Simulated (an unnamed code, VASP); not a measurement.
# MnSb in two plane-wave programs

Wanted: the spread between two codes on one cell, functional and k mesh.

Main program and level: unnamed code; plane waves, with VASP 6.6.1 beside it; single point at PBE.

The database entry behind the starting cell differs from later determinations by our own check (a about 0.5 % long), so it need not match the best structure at ambient conditions.

## 1. The starting structure

The structure is hexagonal, space group P6_3/mmc (No. 194). The conventional cell has a = 4.150 Å, b = 4.150 Å, c = 5.780 Å, α = 90.00°, β = 90.00°, γ = 120.00°. Nearest to Sb lie 6 Mn at 2.80 Å. Nearest to Mn lie 6 Sb at 2.80 Å and 2 Mn at 2.89 Å. Farther neighbours are not listed.

As a file:

```cif
data_structure
_symmetry_space_group_name_H-M 'P 1'
_symmetry_Int_Tables_number 1
_cell_length_a 4.1500
_cell_length_b 4.1500
_cell_length_c 5.7800
_cell_angle_alpha 90.000
_cell_angle_beta 90.000
_cell_angle_gamma 120.000
_cell_volume 86.21
loop_
_atom_site_label
_atom_site_type_symbol
_atom_site_fract_x
_atom_site_fract_y
_atom_site_fract_z
_atom_site_occupancy
Sb1 Sb 0.66667 0.33333 0.75000 1
Sb2 Sb 0.33333 0.66667 0.25000 1
Mn3 Mn 0.00000 0.00000 0.50000 1
Mn4 Mn 0.00000 0.00000 0.00000 1
```

## 2. VASP: single point, PBE

With cell and atoms fixed, the geometry can't cause a difference; cores, projectors, grids and the points listed under the comparison can.

Lines of VASP's logs that name or quote its potential files are left out.

INCAR

```
SYSTEM = MnSb
PREC = Accurate
ENCUT = 400
EDIFF = 1E-06
NELM = 100
ISMEAR = -1
SIGMA = 0.05
LREAL = .FALSE.
ALGO = Normal
GGA = PE
ISPIN = 2
MAGMOM = 0 0 4 4
LMAXMIX = 4
LORBIT = 11
LWAVE = .FALSE.
LCHARG = .FALSE.
KPAR = 2
ISIF = 2
```

POSCAR

```
MnSb
1.0
    4.1500000000      0.0000000000      0.0000000000
   -2.0750000000      3.5940054257      0.0000000000
    0.0000000000      0.0000000000      5.7800000000
Sb Mn
2 2
Direct
    0.6666666667      0.3333333333      0.7500000000
    0.3333333333      0.6666666667      0.2500000000
    0.0000000000      0.0000000000      0.5000000000
    0.0000000000      0.0000000000      0.0000000000
```

KPOINTS

```
Automatic mesh
0
Gamma
7 7 5
0 0 0
```

PAW data sets: Sb and Mn_pv (PBE family, release 64).

The run is started by

```sh
mpirun -np 2 vasp_std
```

Numbers of over 12 decimals in the logs are rounded to 6 here.

The program printed:

```text
[banner, memory and clock lines left out]
running    2 mpi-ranks, on    1 nodes
 distrk:  each k-point on    1 cores,    2 groups
 distr:  one band on    1 cores,    1 groups

 POSCAR found type information on POSCAR SbMn
 POSCAR found :  2 types and       4 ions
 LDA part: xc-table for (Slater+PW92), standard interpolation
 POSCAR, INCAR and KPOINTS ok, starting setup
 FFT: planning ... GRIDC
 FFT: planning ... GRID_SOFT
 FFT: planning ... GRID
 WAVECAR not read
 entering main loop
       N       E                     dE             d eps       ncg     rms          rms(c)
DAV:   1     0.269028498767E+03    0.26903E+03   -0.17041E+04  2912   0.116E+03
DAV:   2    -0.124364900229E+02   -0.28146E+03   -0.27045E+03  2570   0.339E+02
DAV:   3    -0.277783504952E+02   -0.15342E+02   -0.14910E+02  2924   0.864E+01
DAV:   4    -0.281124521771E+02   -0.33410E+00   -0.33279E+00  2778   0.124E+01
DAV:   5    -0.281190042975E+02   -0.65521E-02   -0.65469E-02  2848   0.208E+00    0.148E+01
DAV:   6    -0.292003306554E+02   -0.10813E+01   -0.29824E+01  2692   0.534E+01    0.199E+01
DAV:   7    -0.262130723778E+02    0.29873E+01   -0.12054E+01  2598   0.380E+01    0.599E+00
DAV:   8    -0.263165692761E+02   -0.10350E+00   -0.70594E-01  2634   0.479E+00    0.269E+00
DAV:   9    -0.263056779601E+02    0.10891E-01   -0.16519E-01  2706   0.330E+00    0.128E+00
DAV:  10    -0.263080806184E+02   -0.24027E-02   -0.14935E-02  2652   0.837E-01    0.700E-01
DAV:  11    -0.263091172038E+02   -0.10366E-02   -0.21760E-03  2852   0.389E-01    0.323E-01
DAV:  12    -0.263093933294E+02   -0.27613E-03   -0.98571E-04  2838   0.259E-01    0.117E-01
DAV:  13    -0.263094101406E+02   -0.16811E-04   -0.15409E-04  2724   0.906E-02    0.656E-02
DAV:  14    -0.263094256306E+02   -0.15490E-04   -0.43800E-05  2662   0.494E-02    0.243E-02
DAV:  15    -0.263094257488E+02   -0.11818E-06   -0.30847E-06  2378   0.172E-02
   1 F= -.26309426E+02 E0= -.26299746E+02  d E =-.193603E-01  mag=     6.7123
```

From OUTCAR (step 2):

```text
ion  position               nearest neighbor table
   1  0.667  0.333  0.750-   3 2.80   4 2.80   3 2.80   4 2.80   3 2.80   4 2.80   2 3.75   2 3.75
                             2 3.75   2 3.75   2 3.75   2 3.75
   2  0.333  0.667  0.250-   3 2.80   4 2.80   3 2.80   4 2.80   3 2.80   4 2.80   1 3.75   1 3.75
                             1 3.75   1 3.75   1 3.75   1 3.75
   3  0.000  0.000  0.500-   1 2.80   2 2.80   2 2.80   1 2.80   1 2.80   2 2.80   4 2.89   4 2.89

  LATTYP: Found a hexagonal cell.
 ALAT       =     4.1500000000
 C/A-ratio  =     1.3927710843

 Subroutine GETGRP returns: Found 24 space group operations
 (whereof 12 operations were pure point group operations)

The static configuration has the point symmetry D_3d.
 The point group associated with its full space group is D_6h.

 Found     24 irreducible k-points:

   k-points           NKPTS =     24   k-points in BZ     NKDIM =     24   number of bands    NBANDS=     26

   dimension x,y,z NGX =    28 NGY =   28 NGZ =   40
   dimension x,y,z NGXF=    56 NGYF=   56 NGZF=   80

   ENCUT  =  400.0 eV  29.40 Ry    5.42 a.u.   6.77  6.77  9.43*2*pi/ulx,y,z

   NELECT =      36.0000    total number of electrons

 k-points in reciprocal lattice and weights: Automatic mesh
   0.00000000  0.00000000  0.00000000       0.004
   0.14285714  0.00000000  0.00000000       0.024
   0.28571429  0.00000000  0.00000000       0.024
   0.42857143 -0.00000000  0.00000000       0.024
   0.14285714  0.14285714  0.00000000       0.024
   0.28571429  0.14285714  0.00000000       0.049
   0.42857143  0.14285714  0.00000000       0.024
   0.28571429  0.28571429  0.00000000       0.024
   0.00000000  0.00000000  0.20000000       0.008
[...]
0.42857143  0.14285714  0.40000000       0.049
   0.28571429  0.28571429  0.40000000       0.049

 average (electrostatic) potential at core
       1 -84.9906       2 -84.9906       3 -67.2018       4 -67.2018

 E-fermi :   7.6539

 spin component 1
 k-point     1 :       0.0000    0.0000    0.0000
  band No.  band energies     occupation
    ...
     15       5.0305      1.00000
     16       5.0305      1.00000
     17       5.7716      1.00000
     18       5.7716      1.00000
     19       7.1208      0.99998
     20       8.1503      0.00005
     21       8.1503      0.00005
     22       9.9049      0.00000
     23       9.9049      0.00000
     24      10.2777      0.00000
    ...

 k-point     2 :       0.1429    0.0000    0.0000
  band No.  band energies     occupation
    ...
     17       5.7370      1.00000
     18       5.7703      1.00000
     19       6.7867      1.00000
     20       7.0615      0.99999
     21       7.5414      0.90462
     22       8.8937      0.00000
     23      10.1725      0.00000
     24      10.2343      0.00000
     25      11.8305      0.00000
     26      12.7969      0.00000

 k-point     3 :       0.2857    0.0000    0.0000
  band No.  band energies     occupation
    ...
     17       5.6171      1.00000
     18       5.6796      1.00000
     19       5.7673      1.00000
     20       6.5422      1.00000
     21       6.8022      1.00000
     22       7.7224      0.20268
     23       9.3299      0.00000
     24      10.5656      0.00000
     25      11.4663      0.00000
     26      12.5998      0.00000

 k-point     4 :       0.4286   -0.0000    0.0000
  band No.  band energies     occupation
    ...
     18       5.6428      1.00000
     19       5.6814      1.00000
     20       5.7650      1.00000
     21       6.0626      1.00000
     22       6.8879      1.00000
     23       8.4531      0.00000
     24      10.7047      0.00000
     25      11.1866      0.00000
     26      12.1297      0.00000

 k-point     5 :       0.1429    0.1429    0.0000
  band No.  band energies     occupation
    ...
     17       5.6970      1.00000
     18       5.7617      1.00000
     19       5.7649      1.00000
     20       6.5434      1.00000
     21       6.9300      1.00000
     22       9.0437      0.00000
     23       9.2616      0.00000
     24       9.7121      0.00000
     25      11.9148      0.00000
     26      12.6749      0.00000

 k-point     6 :       0.2857    0.1429    0.0000
  band No.  band energies     occupation
    ...
     17       5.3447      1.00000
     18       5.6619      1.00000
     19       5.7557      1.00000
     20       5.8204      1.00000
     21       6.5583      1.00000
     22       7.8164      0.03734
     23       8.6564      0.00000
     24       9.2977      0.00000
     25      10.9219      0.00000
     26      12.1849      0.00000

  Total       -1.7722426     -1.7722426     -2.3154614      0.0000000     -0.0000000      0.0000000
  in kB      -32.9366249    -32.9366249    -43.0321907      0.0000000     -0.0000000      0.0000000
  external PRESSURE =     -36.3018135 kB  Pullay stress =       0.0000000 kB

  energy-cutoff  :      400.00
  volume of cell :       86.21
      direct lattice vectors                 reciprocal lattice vectors
     4.150000000  0.000000000  0.000000000     0.240963855  0.139120547  0.000000000
    -2.075000000  3.594005426  0.000000000     0.000000000  0.278241094  0.000000000
     0.000000000  0.000000000  5.780000000     0.000000000  0.000000000  0.173010381

 POSITION                                       TOTAL-FORCE (eV/Angst)
 -----------------------------------------------------------------------------------
      2.07500      1.19800      4.33500        -0.000000      0.000000      0.000000
     -0.00000      2.39600      1.44500         0.000000     -0.000000      0.000000
      0.00000      0.00000      2.89000        -0.000000      0.000000      0.000000
      0.00000      0.00000      0.00000        -0.000000      0.000000      0.000000
 -----------------------------------------------------------------------------------
    total drift:                               -0.000000      0.000000      0.000000

  FREE ENERGIE OF THE ION-ELECTRON SYSTEM (eV)
  ---------------------------------------------------
  free  energy   TOTEN  =       -26.3094257488 eV

  energy  without entropy=      -26.2900654886  energy(sigma->0) =      -26.29974562

 total charge
# of ion       s       p       d       tot
------------------------------------------
    1        1.142   1.263   0.041   2.445
    2        1.142   1.263   0.041   2.445
    3        0.274   6.208   5.031  11.513
    4        0.274   6.208   5.031  11.513
--------------------------------------------------
tot          2.831  14.942  10.144  27.917

 magnetization (x)
# of ion       s       p       d       tot
------------------------------------------
    1        0.011  -0.147   0.006  -0.130
    2        0.011  -0.147   0.006  -0.130
    3        0.038   0.026   3.343   3.406
    4        0.038   0.026   3.343   3.406
--------------------------------------------------
tot          0.097  -0.242   6.697   6.553

[... 6 further parts left out ...]
```

The magnetic state follows from one typed start and may not be the lowest. At this level the cell is under a tension of 3.6 GPa, so at these settings it is away from equilibrium.

## 3. The unnamed code: single point, PBE

The unnamed code runs on its default PAW (the set named soft_2) files.

The same cell, functional, mesh and smearing now go to the unnamed code, which takes its cutoff from its data sets.

input.yaml

```yaml
crystal:
  lattice:
    - [4.15, 0.0, 0.0]
    - [-2.075, 3.5940054257, 0.0]
    - [0.0, 0.0, 5.78]
  atoms:
    - { symbol: Sb, position: [0.6666666667, 0.3333333333, 0.75] }
    - { symbol: Sb, position: [0.3333333333, 0.6666666667, 0.25] }
    - { symbol: Mn, position: [0.0, 0.0, 0.5], spin: 4.0 }
    - { symbol: Mn, position: [0.0, 0.0, 0.0], spin: 4.0 }
hamiltonian:
  xc: pbe
  pseudopotentials: { kind: paw }
magnetization:
  spin_polarized: true
kpoints:
  mp_grid: { grid: [7, 7, 5] }
scf:
  occupations: { method: fermi_dirac, width: 0.05 }
  n_extra_bands: 5
output:
  forces: true
  stress: true
  eigenvalues: true
```

The run is started by

```sh
dft run input.yaml --threads 2 --pin off --max-ram 4608MiB --backend cpu --events-out ev --progress --plain --runs-dir out
```

The program printed:

```text
Warning: the band count 35 (scf.n_extra_bands) hosts the net moment |M| = 8.0000 μB (N_el = 60) but caps the reachable moment at 2·n_bands − N_el = 10.0000 μB, below the 41 bands that the automatic rule leaves for it — a moment growing past the seed, or the majority channel's smearing tail, pins there with fewer empty majority states than that count leaves; raise or omit scf.n_extra_bands unless the cap is intended
scf.n_extra_bands = 5 over 30 filled bands (N_el = 60.0): the run solves 35 bands
Engine: dft, aarch64-unknown-linux-gnu
Pseudopotentials: kind: paw
Pseudopotential: Sb, paw, valence charge 15, recommended cutoff 420 eV (normal), Sb.paw
Pseudopotential: Mn, paw, valence charge 15, recommended cutoff 420 eV (normal), Mn.paw
Functional definition: PBE
  parameter kappa = 0.804
  parameter beta = 0.066725
  exchange = pbe_x(kappa = kappa, mu = beta*pi^2/3)
  correlation = pbe_c(beta = beta)
Crystal: 4 atoms, lattice volume = 86.209 Å³
Basis set: ecut = 420 eV, 1657 PW (Γ), exchange–correlation on 60×60×80 points (8 copies of the dense FFT grid, shifted against one another)
Bands: 35, of which v1, the nominal top of the filled ones, is band 30 counted from 1 (29 counted from 0)
Symmetry: 24 space group operations
Space group: P63/mmc (ITA 194), of the structure as read, at distance tolerance 4.4e-5 Å
Magnetic group: BNS 194.263 (UNI 1493), of the structure as read, at distance tolerance 4.4e-5 Å
k-points: 24 of 245
Non-local potential: Sb, projectors of the file, l = 0: 2, l = 1: 2, l = 2: 2, l = 3: 2
Non-local potential: Mn, projectors of the file, l = 0: 3, l = 1: 2, l = 2: 3, l = 3: 1
PAW form: soft (Blöchl's): semilocal exchange-correlation on the pseudo side does not see the compensation charge
PAW one-centre angular grid: Sb, 590 points (default); XC on 64 Gauss nodes
PAW one-centre angular grid: Mn, 590 points (default); XC on 64 Gauss nodes
Initial density: superposition of atomic densities (chi_scale 0.1, normalization cell)
Starting moments: Σ|m| = 8 μB on 2 of 4 sites
Initial wavefunctions: pseudopotential atomic-orbital guess
Functional: x = pbe(κ = 0.804, μ = 0.219515), c = pbe(β = 0.066725)
iter 1 solved again at ethr=1.54e-3 eV; its pass at ethr=3.10e-3 eV (dr2=9.24e-1 eV) is discarded
SCF iter   1: F=—  HF=-20764.900176 eV  |F-HF|=—  |Δ(HF+E_count)|=         —  Δρ=2.03e-2 (↑1.39e-2 ↓2.03e-2)  dr2=9.27e-1  dr2_m=7.23e-2  M=7.168 μB ∫|m|=7.792 μB  β_m=0.30  ethr=1.54e-3  ⟨swp⟩=1.0  Hψ=8940  notcnv=0
Mixer restart at iter 1: flushing history
preconditioner: auto → Kerker (q_TF=auto, 2.568 Å⁻¹)  [metal: Δε(μ)=0.035 eV  Ē_g=5.249 eV  σ=0.050 eV  W_gap=0.17  n_scr=22 (ndim 8)  ℏωp=19.6 eV  f_vac=0.000  D(μ)=2.04/eV (n_scr^D=20)]
spin=Collinear: Kerker preconditioning applied to the charge; magnetization (m = ρ↑ − ρ↓) channel mixes plain (no charge-response kernel on spin).
SCF iter   2: F=—  HF=-20765.786675 eV  |F-HF|=—  |Δ(HF+E_count)|=   8.86e-1  Δρ=1.69e-2 (↑9.16e-3 ↓1.69e-2)  dr2=5.60e-1  dr2_m=6.50e-2  M=7.027 μB ∫|m|=7.720 μB  β_m=0.65  ethr=1.54e-3  ⟨swp⟩=2.0  Hψ=2240  notcnv=0
SCF iter   3: F=—  HF=-20766.658960 eV  |F-HF|=—  |Δ(HF+E_count)|=   8.72e-1  Δρ=9.67e-3 (↑3.48e-3 ↓9.67e-3)  dr2=2.43e-1  dr2_m=1.32e-2  M=6.699 μB ∫|m|=7.557 μB  β_m=0.75  ethr=9.34e-4  ⟨swp⟩=2.4  Hψ=2755  notcnv=0  defer=7
SCF iter   4: F=—  HF=-20766.450922 eV  |F-HF|=—  |Δ(HF+E_count)|=         —  Δρ=9.60e-3 (↑9.60e-3 ↓7.66e-3)  dr2=1.86e-1  dr2_m=3.24e-3  M=6.549 μB ∫|m|=7.442 μB  β_m=0.75  ethr=4.05e-4  ⟨swp⟩=3.1  Hψ=3227  notcnv=0  defer=9
Mixer restart at iter 4: flushing history
SCF iter   5: F=—  HF=-20766.674744 eV  |F-HF|=—  |Δ(HF+E_count)|=   2.24e-1  Δρ=1.04e-2 (↑1.04e-2 ↓2.97e-3)  dr2=3.78e-2  dr2_m=2.96e-2  M=6.709 μB ∫|m|=7.572 μB  β_m=0.62  ethr=3.10e-4  ⟨swp⟩=2.9  Hψ=3816  notcnv=0  defer=4
SCF iter   6: F=—  HF=-20766.632620 eV  |F-HF|=—  |Δ(HF+E_count)|=   4.21e-2  Δρ=3.78e-3 (↑1.07e-3 ↓3.78e-3)  dr2=1.57e-2  dr2_m=3.37e-3  M=6.684 μB ∫|m|=7.550 μB  β_m=0.64  ethr=6.30e-5  ⟨swp⟩=2.3  Hψ=3394  notcnv=0  defer=4
SCF iter   7: F=—  HF=-20766.641778 eV  |F-HF|=—  |Δ(HF+E_count)|=   9.16e-3  Δρ=2.76e-3 (↑2.76e-3 ↓1.16e-3)  dr2=9.04e-3  dr2_m=5.28e-4  M=6.741 μB ∫|m|=7.605 μB  β_m=0.78  ethr=2.62e-5  ⟨swp⟩=2.0  Hψ=2903  notcnv=0  defer=4
SCF iter   8: F=—  HF=-20766.642736 eV  |F-HF|=—  |Δ(HF+E_count)|=   9.57e-4  Δρ=1.03e-3 (↑1.03e-3 ↓3.91e-4)  dr2=1.13e-3  dr2_m=8.48e-5  M=6.726 μB ∫|m|=7.591 μB  β_m=0.89  ethr=1.51e-5  ⟨swp⟩=2.0  Hψ=2532  notcnv=0  defer=5
SCF iter   9: F=—  HF=-20766.642962 eV  |F-HF|=—  |Δ(HF+E_count)|=   2.27e-4  Δρ=1.87e-4 (↑1.87e-4 ↓1.46e-4)  dr2=7.33e-5  dr2_m=5.96e-7  M=6.717 μB ∫|m|=7.584 μB  β_m=0.94  ethr=1.88e-6  ⟨swp⟩=2.0  Hψ=2288  notcnv=0  defer=5
SCF iter  10: F=—  HF=-20766.643000 eV  |F-HF|=—  |Δ(HF+E_count)|=   3.73e-5  Δρ=4.02e-5 (↑4.02e-5 ↓3.62e-5)  dr2=4.86e-6  dr2_m=1.81e-8  M=6.714 μB ∫|m|=7.581 μB  β_m=0.97  ethr=1.22e-7  ⟨swp⟩=2.0  Hψ=2126  notcnv=0  defer=5
SCF iter  11: F=—  HF=-20766.643001 eV  |F-HF|=—  |Δ(HF+E_count)|=   1.30e-6  Δρ=1.11e-5 (↑1.11e-5 ↓6.37e-6)  dr2=3.30e-7  dr2_m=6.21e-9  M=6.713 μB ∫|m|=7.580 μB  β_m=0.99  ethr=8.11e-9  ⟨swp⟩=2.0  Hψ=2138  notcnv=0  defer=5
SCF iter  12: F=—  HF=-20766.643001 eV  |F-HF|=—  |Δ(HF+E_count)|=   8.95e-9  Δρ=1.74e-6 (↑9.35e-7 ↓1.74e-6)  dr2=6.22e-9  dr2_m=3.81e-10  M=6.713 μB ∫|m|=7.580 μB  β_m=0.99  ethr=5.51e-10  ⟨swp⟩=2.0  Hψ=2295  notcnv=0  defer=5
SCF iter  13: F=-20766.643001 eV  HF=-20766.643001 eV  |F-HF|=8.95e-10  |Δ(HF+E_count)|=   2.62e-9  Δρ=6.82e-7 (↑5.23e-7 ↓6.82e-7)  dr2=1.21e-9  dr2_m=1.39e-11  M=6.713 μB ∫|m|=7.580 μB  ethr=1.04e-11  ⟨swp⟩=1.9  Hψ=5088  notcnv=0
SCF 1 converged in 13 iterations: F = -20766.643001 eV  dr2 = 1.21e-9
  greatest PAW one-centre occupation: 1.002 electrons in one spin orbital (limit 2), on the Mn atom at site 3 (counted from 0), in its partial waves of l = 1
SCF converged after 13 iterations
Magnetization: 6.7132 μB (33.3566 up, 26.6434 down)
Absolute magnetization: 7.5875 μB (∫|ρ↑−ρ↓|, with the PAW one-centre terms)
Spin contamination: 0.3286 ħ² per cell (⟨S²⟩ above its minimum at these occupations)
Per-site moments (μB) at R_I (Å): [(-0.124078, 1.154179), (-0.124078, 1.154179), (3.435422, 1.154179), (3.435422, 1.154179)]
Free energy (F): -20766.643001 eV
Harris-Foulkes:  -20766.643001 eV  (|F-HF|=8.95e-10)
Internal energy: -20766.623904 eV  (E = F + TS)
E sigma→0 (E₀):  -20766.633453 eV
Entropy (-TS):   -0.019097 eV (-4.774 meV/atom)
Fermi energy:    12.063470 eV
--- Per-component energies (eV) ---
  E_band       = -837.443962
  E_kinetic    = 1019.374728
  E_local      = -7410.630105  (includes V_loc(G=0)·N_el)
  E_nonlocal   = 1222.165676
  E_hartree    = 3208.129147
  E_xc         = -501.082466
  E_vxc        = -479.422833  (∫ρ·V_xc dr)
  E_paw        = -11762.406164  (= ΣΔE_a)
  E_vpaw       = -1605.192115  (= ΣTr[D̂ρ^β])
  E_aug_tail   = -0.000022  (compensation charges beyond the density's cutoff)
  E_ewald      = -6542.174698
  E_smearing   = -0.019097  (= −TS)
  E_closure    = 0.000000  (closes the sum)
  Σ components = -20766.643001   (vs F -20766.643001, Δ=0.00e0)
--- Forces (eV/Å), atoms counted from 1 ---
  atom   1  Sb    -0.00000000     0.00000000     0.00000000
  atom   2  Sb     0.00000000     0.00000000     0.00000000
  atom   3  Mn     0.00000000    -0.00000000     0.00000000
  atom   4  Mn     0.00000000     0.00000000    -0.00000000
  max |Σ_I F_I| component: 1.10e-28 eV/Å
--- Stress (GPa, compression-positive) ---
       -2.845954       0.000000       0.000000
       -0.000000      -2.845954       0.000000
        0.000000       0.000000      -3.899396
  P = ⅓ Tr σ = -3.1971 GPa (-31.971 kbar)
--- Band table (eV; the first three rows and the last of 48) ---
  k-point 0 ↑: bands = [... 26 lower, 9.4487, 9.4487, 10.1869, 10.1869, 11.5376, 12.5392, 12.5392, 14.3199, ... 1 higher]
  k-point 1 ↑: bands = [... 26 lower, 9.3238, 9.3238, 9.9889, 9.9889, 11.3627, 12.8557, 12.8557, 13.6154, ... 1 higher]
  k-point 2 ↑: bands = [... 26 lower, 9.3890, 9.3890, 9.6590, 9.6590, 11.2032, 12.0251, 13.4849, 13.4849, ... 1 higher]
  k-point 23 ↓: bands = [... 26 lower, 12.3156, 12.6221, 12.8457, 12.8747, 13.0794, 13.0876, 13.4954, 13.6097, ... 1 higher]
```

Run time: 7 s. Hardware: 2 threads of Arm Neoverse V2, shared host; peak memory 0.45 GiB.

Reading the cycles: dr2 is the Hartree energy of the density residual (eV), the measure of convergence; HF is the Harris–Foulkes estimate of the energy, which meets the free energy F at convergence.

The run ends at a pressure of -3.20 GPa.

## 4. Differences

Known differences besides the PAW data sets themselves: the data sets hold 60 valence electrons in the unnamed code (default PAW (the set named soft_2) files) and 36 in VASP; the cutoff is 420 eV in the unnamed code and 400 eV in VASP; VASP leaves aspherical gradient terms in its spheres out (LASPH is not set), the unnamed code keeps them; site moments are counted in spheres of each program's own size. Total energies have different zeros and are not compared.

Both answers:

```
          quantity  unnamed  VASP  difference
    pressure (GPa)   -3.20  -3.63       +0.43
 total moment (μB)    6.71   6.71        0.00
moment on Mn4 (μB)    3.44   3.41       +0.03
moment on Mn3 (μB)    3.44   3.41       +0.03
moment on Sb2 (μB)   -0.12  -0.13       +0.01
moment on Sb1 (μB)   -0.12  -0.13       +0.01
```

## 5. What came out

```yaml
difference_in_moment_on_mn4_single_point_pbe: 0.029 μB
```

**Reading.** The difference in moment on Mn4 is 0.029 μB (single point, PBE). How closely two codes agree says nothing of how well the functional describes the real material.

[Lines on the potential files, build, host, timing and source positions are cut from VASP's logs without a mark.]

[Logs are printed without paths, hosts, clocks, repeated set-up lines and the standing remarks that a program may print on its own settings, such as how far it seeks lower states.]

[Hosts, paths, dates, database ids (printed as entryN), source tags and the programs' standing remarks are cut or masked in the printed files.]
